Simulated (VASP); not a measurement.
# SrIr2 (Fd-3m) in VASP: notebook

SrIr2 is run at these levels: r2SCAN; tasks: single point.

Program: VASP 6.6.1. These are calculated values, not measurements. Logs are shortened: lines on timing, memory, paths and dates and some standing lists are left out, and cuts for length are marked.

## 1. The cell of the first run

The structure is cubic, space group Fd-3m (No. 227). The conventional cell has a = 7.540 Å, b = 7.540 Å, c = 7.540 Å, α = 90.00°, β = 90.00°, γ = 90.00°. Within 4.1 Å of Sr (site symmetry -43m) lie 12 Ir at 3.13 Å and 4 Sr at 3.26 Å. Ir (site symmetry -3m) has 6 Ir at 2.67 Å and 6 Sr at 3.13 Å within 3.5 Å.

## 2. Single point, r2SCAN (17.86 Å³/atom)

Contents of POSCAR:

```
SrIr2
1.0
    0.0000000000      3.7697920057      3.7697920057
    3.7697920057      0.0000000000      3.7697920057
    3.7697920057      3.7697920057      0.0000000000
Sr Ir
2 4
Direct
    0.0000000000      0.0000000000      0.0000000000
    0.2500000000      0.2500000000      0.2500000000
    0.6250000000      0.6250000000      0.6250000000
    0.1250000000      0.6250000000      0.6250000000
    0.6250000000      0.6250000000      0.1250000000
    0.6250000000      0.1250000000      0.6250000000
```

Contents of INCAR.step1:

```
PREC     = Accurate       # precision mode
ENCUT    = 620            # plane-wave cutoff, eV
ISMEAR   = 0              # smearing method
SIGMA    = 0.1            # smearing width, eV
LREAL    = False          # projectors in reciprocal space
LASPH    = True           # aspherical terms in the spheres
NELM     = 120            # most SCF steps
NBANDS   = 53             # bands
GGA      = PE             # functional
ALGO     = Normal         # electronic algorithm
EDIFF    = 1E-5           # SCF threshold, eV
LWAVE    = True           # write WAVECAR
LCHARG   = False          # write CHGCAR
GGA_COMPAT= False
```

Contents of INCAR.step2:

```
PREC     = Accurate       # precision mode
ENCUT    = 620            # plane-wave cutoff, eV
EDIFF    = 1E-6           # SCF threshold, eV
ISMEAR   = 0              # smearing method
SIGMA    = 0.1            # smearing width, eV
LREAL    = False          # projectors in reciprocal space
LASPH    = True           # aspherical terms in the spheres
NELM     = 120            # most SCF steps
ALGO     = Normal         # electronic algorithm
ISIF     = 2              # what is computed and relaxed
LWAVE    = False          # write WAVECAR
LCHARG   = False          # write CHGCAR
METAGGA  = R2SCAN         # meta-GGA
LMIXTAU  = True         
NBANDS   = 53             # bands
ISTART   = 1            
GGA_COMPAT= False
```

Contents of KPOINTS:

```
Automatic mesh
0
Gamma
  8 8 8
```

Potentials or basis: VASP PAW PBE potentials, release 64 (Sr_sv, Ir_sv_GW).

Command:

```console
$ cat potpaw_PBE.64/Sr_sv/POTCAR potpaw_PBE.64/Ir_sv_GW/POTCAR > POTCAR
$ cp INCAR.step1 INCAR
$ mpirun -np 1 vasp_std > vasp.out
$ cp INCAR.step2 INCAR
$ mpirun -np 1 vasp_std > vasp.out
```

OUTCAR:

```text
PREC = Accurate
   ENCUT = 620
   EDIFF = 1E-6
   ISMEAR = 0
   LREAL = False
   LASPH = True
   NELM = 120
   ISIF = 2
   METAGGA = R2SCAN
   ISTART = 1

 ion  position               nearest neighbor table
   1  0.000  0.000  0.000-   3 3.13   5 3.13   6 3.13   3 3.13   4 3.13   5 3.13   3 3.13   4 3.13
                             6 3.13   4 3.13   5 3.13   6 3.13   2 3.26   2 3.26   2 3.26   2 3.26
   2  0.250  0.250  0.250-   3 3.13   5 3.13   6 3.13   4 3.13   4 3.13   6 3.13   3 3.13   4 3.13
                             5 3.13   3 3.13   5 3.13   6 3.13   1 3.26   1 3.26   1 3.26   1 3.26
   3  0.625  0.625  0.625-   4 2.67   5 2.67   6 2.67   5 2.67   6 2.67   4 2.67   1 3.13   2 3.13
                             1 3.13   2 3.13   1 3.13   2 3.13
   4  0.125  0.625  0.625-   3 2.67   5 2.67   6 2.67   3 2.67   5 2.67   6 2.67   2 3.13   1 3.13
                             1 3.13   2 3.13   2 3.13   1 3.13
   5  0.625  0.625  0.125-   3 2.67   3 2.67   4 2.67   6 2.67   6 2.67   4 2.67   1 3.13   2 3.13
                             1 3.13   2 3.13   1 3.13   2 3.13
   6  0.625  0.125  0.625-   3 2.67   5 2.67   3 2.67   4 2.67   5 2.67   4 2.67   2 3.13   1 3.13
                             2 3.13   2 3.13   1 3.13   1 3.13

  LATTYP: Found a face centered cubic cell.
 ALAT       =     7.5395840114

  Lattice vectors:

 A1 = (   0.0000000000,   3.7697920057,   3.7697920057)
 A2 = (   3.7697920057,   0.0000000000,   3.7697920057)
 A3 = (   3.7697920057,   3.7697920057,   0.0000000000)

Analysis of symmetry for initial positions (statically):
=====================================================================
 Subroutine PRICEL returns:
 Original cell was already a primitive cell.

 Routine SETGRP: Setting up the symmetry group for a
 face centered cubic supercell.

 Subroutine GETGRP returns: Found 48 space group operations
 (whereof 24 operations were pure point group operations)
 out of a pool of 48 trial point group operations.

The static configuration has the point symmetry T_d .
 The point group associated with its full space group is O_h .

Analysis of symmetry for dynamics (positions and initial velocities):
=====================================================================
 Subroutine PRICEL returns:
 Original cell was already a primitive cell.

 Routine SETGRP: Setting up the symmetry group for a
 face centered cubic supercell.

 Subroutine GETGRP returns: Found 48 space group operations
 (whereof 24 operations were pure point group operations)
 out of a pool of 48 trial point group operations.

The dynamic configuration has the point symmetry T_d .
 The point group associated with its full space group is O_h .
[... 113 lines left out ...]
   ISIF   =      2    stress and relaxation
   ISYM   =      2    0-nonsym 1-usesym 2-fastsym
   POTIM  = 0.5000    time-step for ionic-motion
   TEBEG  =    0.0;   TEEND  =   0.0 temperature during run
   PSTRESS=    0.0 pullay stress
   NELECT =      88.0000    total number of electrons
   NUPDOWN=      -1.0000    fix difference up-down
   EMIN   =  10.00;   EMAX   =-10.00  energy-range for DOS
   EFERMI =   0.00;   METHOD = LEGACY
   ISMEAR =     0;   SIGMA  =   0.10  broadening in eV -4-tet -1-fermi 0-gaus
   EFERMI_NEDOS =   21; number of points for ismear=-14 and -15
   IALGO  =     38    algorithm
   IMIX   =      4    mixing-type and parameters
     AMIX     =   0.40;   BMIX     =  1.00
     AMIX_MAG =   1.60;   BMIX_MAG =  1.00
  volume/ion in A,a.u.               =      17.86       120.51
  Fermi-wavevector in a.u.,A,eV,Ry     =   1.533116  2.897169 31.979739  2.350445
  Thomas-Fermi vector in A             =   2.640228
   LORBIT       =      0    0 simple, 1 ext, 2 COOP (PROOUT), +10 PAW based schemes
   METAGGA = R2SCAN    functional components
   LHFCALC =     F    Hartree Fock is set to
   AEXX    =    0.0000 exact exchange contribution
   IVDW    =     0    specifies the selected vdW correction
   LEPSILON=     F    determine dielectric tensor
   LRPA    =     F    only Hartree local field effects (RPA)
 non-spin polarized calculation
 Gauss-broadening in eV      SIGMA  =   0.10
  energy-cutoff  :      620.00
  volume of cell :      107.15
 maximum number of plane-waves:      3812
 NGX is ok and might be reduce to    48
   NGX = 21   NGY = 21   NGZ = 21

 number of electron      88.0000000 magnetization

 Free energy of the ion-electron system (eV)
  ---------------------------------------------------
  ext. energy  EPLUGINS =         0.00000000
  ---------------------------------------------------
  free energy    TOTEN  =      -243.50296523 eV

  energy without entropy =     -243.47383315  energy(sigma->0) =     -243.48839919

 E-fermi :   7.9504     XC(G=0): -13.4243

 val. band max:        7.9292098472   @ k =  -0.3750   0.3750   0.0000
 cond. band min:       7.9603095908   @ k =   0.5000   0.0000   0.0000
 fundamental gap:      0.0310997437
 Fermi energy:         7.9503809546

 k-point     1 :       0.0000    0.0000    0.0000
  band No.  band energies     occupation
      1     -85.7939      2.00000
      2     -85.7295      2.00000
      3     -85.7295      2.00000
      4     -85.7295      2.00000
      5     -42.8247      2.00000
      6     -42.2552      2.00000
[... 1333 lines left out ...]
     52      12.5004      0.00000
     53      13.3647      0.00000

 [... further k-points ...]

------------------------ aborting loop because EDIFF is reached ----------------------------------------

  FORCE on cell =-STRESS in cart. coord.  units (eV):
  Direction    XX          YY          ZZ          XY          YZ          ZX
  --------------------------------------------------------------------------------------
  -------------------------------------------------------------------------------------
  Total        7.7276926      7.7276926      7.7276926      0.0000000      0.0000000     -0.0000000
  in kB      115.5522096    115.5522096    115.5522096      0.0000000      0.0000000     -0.0000000
  external PRESSURE =     115.5522096 kB  Pullay stress =       0.0000000 kB

 VOLUME and BASIS-vectors are now :
 -----------------------------------------------------------------------------
  energy-cutoff  :      620.00
  volume of cell :      107.15
      direct lattice vectors                 reciprocal lattice vectors
     0.000000000  3.769792006  3.769792006    -0.132633312  0.132633312  0.132633312
     3.769792006  0.000000000  3.769792006     0.132633312 -0.132633312  0.132633312
     3.769792006  3.769792006  0.000000000     0.132633312  0.132633312 -0.132633312

 POSITION                                       TOTAL-FORCE (eV/Angst)
 -----------------------------------------------------------------------------------
      0.00000      0.00000      0.00000         0.000000      0.000000     -0.000000
      1.88490      1.88490      1.88490        -0.000000     -0.000000      0.000000
      4.71224      4.71224      4.71224         0.000000     -0.000000     -0.000000
      4.71224      2.82734      2.82734        -0.000000     -0.000000      0.000000
      2.82734      2.82734      4.71224        -0.000000      0.000000     -0.000000
      2.82734      4.71224      2.82734         0.000000     -0.000000     -0.000000
 -----------------------------------------------------------------------------------
    total drift:                                0.000000      0.000000     -0.000000

  FREE ENERGIE OF THE ION-ELECTRON SYSTEM (eV)
  ---------------------------------------------------
  free  energy   TOTEN  =      -243.5029652316 eV

  energy  without entropy=     -243.4738331525  energy(sigma->0) =     -243.48839919
```

OUTCAR.step1:

```text
PREC = Accurate
   ENCUT = 620
   ISMEAR = 0
   LREAL = False
   LASPH = True
[... 1588 lines left out ...]
      4.71224      4.71224      4.71224         0.000000     -0.000000     -0.000000
      4.71224      2.82734      2.82734         0.000000      0.000000     -0.000000
      2.82734      2.82734      4.71224         0.000000      0.000000     -0.000000
      2.82734      4.71224      2.82734         0.000000      0.000000     -0.000000
 -----------------------------------------------------------------------------------
    total drift:                                0.000000      0.000000     -0.000000

  FREE ENERGIE OF THE ION-ELECTRON SYSTEM (eV)
  ---------------------------------------------------
  free  energy   TOTEN  =       -42.0741645637 eV

  energy  without entropy=      -42.0427547107  energy(sigma->0) =      -42.05845964
```

OSZICAR.step1:

```text
N       E                     dE             d eps       ncg     rms          rms(c)
DAV:   1     0.107375365626E+04    0.10738E+04   -0.64892E+04  3154   0.200E+03
DAV:   2     0.159771071329E+02   -0.10578E+04   -0.10331E+04  3526   0.561E+02
DAV:   3    -0.502448846187E+02   -0.66222E+02   -0.64362E+02  4484   0.120E+02
DAV:   4    -0.525793014097E+02   -0.23344E+01   -0.23099E+01  4159   0.190E+01
DAV:   5    -0.526309167038E+02   -0.51615E-01   -0.51514E-01  4010   0.275E+00    0.170E+02
DAV:   6    -0.433207325784E+02    0.93102E+01   -0.89687E+01  3435   0.331E+01    0.785E+01
DAV:   7    -0.421882386274E+02    0.11325E+01   -0.12043E+01  3448   0.142E+01    0.544E+01
DAV:   8    -0.422398697167E+02   -0.51631E-01   -0.77078E-01  3784   0.439E+00    0.902E+00
DAV:   9    -0.420734559171E+02    0.16641E+00   -0.80081E-01  3537   0.357E+00    0.319E+00
DAV:  10    -0.420753453396E+02   -0.18894E-02   -0.21539E-02  3773   0.565E-01    0.848E-01
DAV:  11    -0.420742875176E+02    0.10578E-02   -0.25866E-03  3727   0.215E-01    0.403E-01
DAV:  12    -0.420741750008E+02    0.11252E-03   -0.33196E-04  3418   0.651E-02    0.170E-01
DAV:  13    -0.420741640365E+02    0.10964E-04   -0.38338E-05  3000   0.210E-02    0.433E-02
DAV:  14    -0.420741645637E+02   -0.52726E-06   -0.34738E-06  1817   0.784E-03
   1 F= -.42074165E+02 E0= -.42058460E+02  d E =-.314099E-01
```

It took 21 min on 1 thread of Intel Xeon Platinum 8259CL at 2.50GHz (Skylake/Cascade Lake), shared host; peak memory 0.47 GiB.

Results:

* Free energy: -243.5030 eV
* Pressure: 11.6 GPa
* Band gap on the k mesh: zero (bands 44 and 45 overlap by 1.07 eV)

Caveat: the cell stands under pressure; the PAW data sets were made with another functional, which shifts forces and pressure a little; spin-orbit coupling is left out, which moves the levels of the heavy elements.

## 3. Single point, r2SCAN (18.43 Å³/atom)

This run uses another cell than the first one, of 18.43 Å³/atom.

POSCAR: that of step 2 with these lines changed.

```diff
@@ -2,5 +2,5 @@
 1.0
-    0.0000000000      3.7697920057      3.7697920057
-    3.7697920057      0.0000000000      3.7697920057
-    3.7697920057      3.7697920057      0.0000000000
+    0.0000000000      3.8094769431      3.8094769431
+    3.8094769431      0.0000000000      3.8094769431
+    3.8094769431      3.8094769431      0.0000000000
 Sr Ir
```

Contents of INCAR.step1:

```
SYSTEM = SrIr2
PREC = Accurate
ENCUT = 620
ISMEAR = 0
SIGMA = 0.1
LREAL = .False.
LASPH = .True.
NELM = 120
NBANDS = 53
GGA = PE
ALGO = Normal
EDIFF = 1E-5
LWAVE = .True.
LCHARG = .False.
GGA_COMPAT = .False.
```

Contents of INCAR.step2:

```
SYSTEM = SrIr2
PREC = Accurate
ENCUT = 620
EDIFF = 1E-6
ISMEAR = 0
SIGMA = 0.1
LREAL = .False.
LASPH = .True.
NELM = 120
ALGO = Normal
ISIF = 2
LWAVE = .False.
LCHARG = .False.
METAGGA = R2SCAN
LMIXTAU = .True.
NBANDS = 53
ISTART = 1
GGA_COMPAT = .False.
```

Contents of KPOINTS:

```
Automatic mesh
0
Gamma
  8 8 8
  0 0 0
```

Potentials or basis: VASP PAW PBE potentials, release 64 (Sr_sv, Ir_sv_GW).

Command:

```console
$ cat potpaw_PBE.64/Sr_sv/POTCAR potpaw_PBE.64/Ir_sv_GW/POTCAR > POTCAR
$ cp INCAR.step1 INCAR
$ mpirun -np 1 vasp_std > vasp.out
$ cp INCAR.step2 INCAR
$ mpirun -np 1 vasp_std > vasp.out
```

It took 28 min on 1 thread of Intel Xeon Platinum 8259CL at 2.50GHz (Skylake/Cascade Lake), shared host; peak memory 0.47 GiB.

It converged, with:

```
Free energy            : -243.6882 eV
Pressure               : 5.2 GPa
Band gap on the k mesh : zero (bands 44 and 45 overlap by 1.12 eV)
```

Levels at points of the mesh, in eV from the Fermi level:
```tsv
k point	band 42	band 43	band 44	band 45	band 46	band 47
(0.00, 0.00, 0.00)	-0.23	0.93	0.93	1.37	1.48	1.48
(0.50, 0.00, 0.00)	-0.49	-0.48	0.01	0.01	2.08	2.54
(0.50, 0.50, 0.00)	-1.78	-0.35	-0.35	-0.19	-0.19	2.13
```

Caveat: the cell stands under pressure; the PAW data sets were made with another functional, which shifts forces and pressure a little; spin-orbit coupling is left out, which moves the levels of the heavy elements.

## 4. Single point, r2SCAN (17.86 Å³/atom)

POSCAR: that of step 3 with these lines changed.

```diff
@@ -2,5 +2,5 @@
 1.0
-    0.0000000000      3.8094769431      3.8094769431
-    3.8094769431      0.0000000000      3.8094769431
-    3.8094769431      3.8094769431      0.0000000000
+    0.0000000000      3.7697920063      3.7697920063
+    3.7697920063      0.0000000000      3.7697920063
+    3.7697920063      3.7697920063      0.0000000000
 Sr Ir
```

Contents of INCAR.step1:

```
PREC     = Accurate       # precision mode
ENCUT    = 520            # plane-wave cutoff, eV
ISMEAR   = 0              # smearing method
SIGMA    = 0.1            # smearing width, eV
LREAL    = False          # projectors in reciprocal space
LASPH    = True           # aspherical terms in the spheres
NELM     = 80             # most SCF steps
NBANDS   = 37             # bands
GGA      = PE             # functional
ALGO     = Normal         # electronic algorithm
EDIFF    = 1E-4           # SCF threshold, eV
LWAVE    = True           # write WAVECAR
LCHARG   = False          # write CHGCAR
```

Contents of INCAR.step2:

```
PREC     = Accurate       # precision mode
ENCUT    = 520            # plane-wave cutoff, eV
EDIFF    = 1E-6           # SCF threshold, eV
ISMEAR   = 0              # smearing method
SIGMA    = 0.1            # smearing width, eV
LREAL    = False          # projectors in reciprocal space
LASPH    = True           # aspherical terms in the spheres
NELM     = 80             # most SCF steps
ALGO     = Normal         # electronic algorithm
ISIF     = 2              # what is computed and relaxed
LWAVE    = False          # write WAVECAR
LCHARG   = False          # write CHGCAR
METAGGA  = R2SCAN         # meta-GGA
LMIXTAU  = True         
NBANDS   = 37             # bands
ISTART   = 1
```

Contents of KPOINTS:

```
Automatic mesh
0
Gamma
  8 8 8
```

Potentials or basis: VASP PAW PBE potentials, release 64 (Sr_sv, Ir).

Command:

```console
$ cat potpaw_PBE.64/Sr_sv/POTCAR potpaw_PBE.64/Ir/POTCAR > POTCAR
$ cp INCAR.step1 INCAR
$ mpirun -np 1 vasp_std > vasp.out
$ cp INCAR.step2 INCAR
$ mpirun -np 1 vasp_std > vasp.out
```

It took 5.2 min on 1 thread of AMD EPYC 9R45 (Zen 5), shared host; peak memory 0.28 GiB.

Results (log left out):

```
Free energy            : -241.4476 eV
Pressure               : 12.8 GPa
Band gap on the k mesh : zero (bands 28 and 29 overlap by 1.07 eV)
```

Levels at points of the mesh, in eV from the Fermi level:
| k point | band 26 | band 27 | band 28 | band 29 | band 30 | band 31 |
| --- | --- | --- | --- | --- | --- | --- |
| (0.00, 0.00, 0.00) | -0.24 | 0.87 | 0.87 | 1.38 | 1.50 | 1.50 |
| (0.50, 0.00, 0.00) | -0.52 | -0.50 | 0.01 | 0.01 | 2.13 | 2.66 |
| (0.50, 0.50, 0.00) | -1.83 | -0.37 | -0.37 | -0.20 | -0.20 | 2.19 |

Caveat: the cell stands under pressure; the PAW data sets were made with another functional, which shifts forces and pressure a little; spin-orbit coupling is left out, which moves the levels of the heavy elements.

## 5. The runs side by side

```tsv
potentials or basis	cell	cutoff (eV)	gap on the mesh (eV)	pressure (GPa)
VASP PAW PBE potentials, release 64 (Sr_sv, Ir_sv_GW)	a = 5.331 Å, angles 60.0°, 6 atoms	620	none	11.6
VASP PAW PBE potentials, release 64 (Sr_sv, Ir_sv_GW)	a = 5.387 Å, angles 60.0°, 6 atoms	620	none	5.2
VASP PAW PBE potentials, release 64 (Sr_sv, Ir)	a = 5.331 Å, angles 60.0°, 6 atoms	520	none	12.8
```

Alike in all rows: task single point; level r2SCAN; no spin polarisation; k mesh 8 × 8 × 8; smearing gaussian 0.1 eV.

Caveats: the cell stands under pressure; the PAW data sets were made with another functional, which shifts forces and pressure a little; spin-orbit coupling is left out, which moves the levels of the heavy elements.

Absolute energies hang on the potentials; compare differences alone.

The gap in the log of VASP goes by the Fermi energy; the results here count the filled bands.